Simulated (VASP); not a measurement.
Wanted: the native input for a VASP 6.6.1 run.

| Quantity | Value |
| --- | --- |
| Task | single point |
| Functional | PBE |
| Potentials or basis | VASP PAW PBE potentials, release 64 (Ta_pv, Be) |
| Cutoff | 520 eV |
| k mesh | 3 × 3 × 3 |
| Occupations | gaussian, width 0.1 eV |
| Spin | no spin polarisation |
| Dipole correction | no |
| Further INCAR settings | LREAL = Auto; ALGO = Normal; EDIFF = 1e-06; NBANDS = 43 |

The structure of Ta2Be17 lies in POSCAR:

```
Ta2Be17
1.0
    3.6774330100      2.1231668000      3.5671770600
   -3.6774330100      2.1231668000      3.5671770600
    0.0000000000     -4.2463336000      3.5671770600
Ta Be
2 17
Direct
    0.8403734600      0.8403734600      0.8403734600
    0.1596265100      0.1596265100      0.1596265100
    0.5990940900      0.5990940900      0.5990940900
    0.4009059100      0.4009059100      0.4009059100
    0.5000000000      0.5000000000      0.0000000000
    0.5000000000      0.0000000000      0.5000000000
    0.0000000000      0.5000000000      0.5000000000
    0.5000000000      0.2043011300      0.7956988800
    0.2043011300      0.7956988800      0.5000000000
    0.7956988800      0.5000000000      0.2043011300
    0.5000000000      0.7956988800      0.2043011300
    0.7956988800      0.2043011300      0.5000000000
    0.2043011300      0.5000000000      0.7956988800
    0.3389106400      0.8473545300      0.8473545300
    0.8473545300      0.8473545300      0.3389106400
    0.8473545300      0.3389106400      0.8473545300
    0.6610893600      0.1526454400      0.1526454400
    0.1526454400      0.1526454400      0.6610893600
    0.1526454400      0.6610893600      0.1526454400
```

The cell comes from a database or a generator and needn't be the stable form of this composition.

The input as run:

INCAR

```
PREC = Accurate
ENCUT = 520
EDIFF = 1E-6
ISMEAR = 0
SIGMA = 0.1
LREAL = Auto
LASPH = True
NELM = 100
ALGO = Normal
ISIF = 2
LWAVE = False
LCHARG = True
GGA = PE
LELF = True
LVHAR = True
NBANDS = 43
```

KPOINTS

```
regular mesh
0
Gamma
  3 3 3
```

Potentials or basis: VASP PAW PBE potentials, release 64 (Ta_pv, Be).

The run is started by

```bash
$ cat potpaw_PBE.64/Ta_pv/POTCAR potpaw_PBE.64/Be/POTCAR > POTCAR
$ mpirun -np 1 vasp_std > vasp.out
```

It gave:

- Pressure: 0.3 GPa
- Largest force: 0.120 eV/Å
- Band gap on the k mesh: none (metal or under the smearing width)

Caveat: the k mesh is coarse (spacing up to 0.38 Å⁻¹), so the values aren't converged.

Run time: 73 s on 1 thread of Intel(R) Xeon(R) 6975P-C (Granite Rapids), on a shared host, peak memory 0.26 GiB.
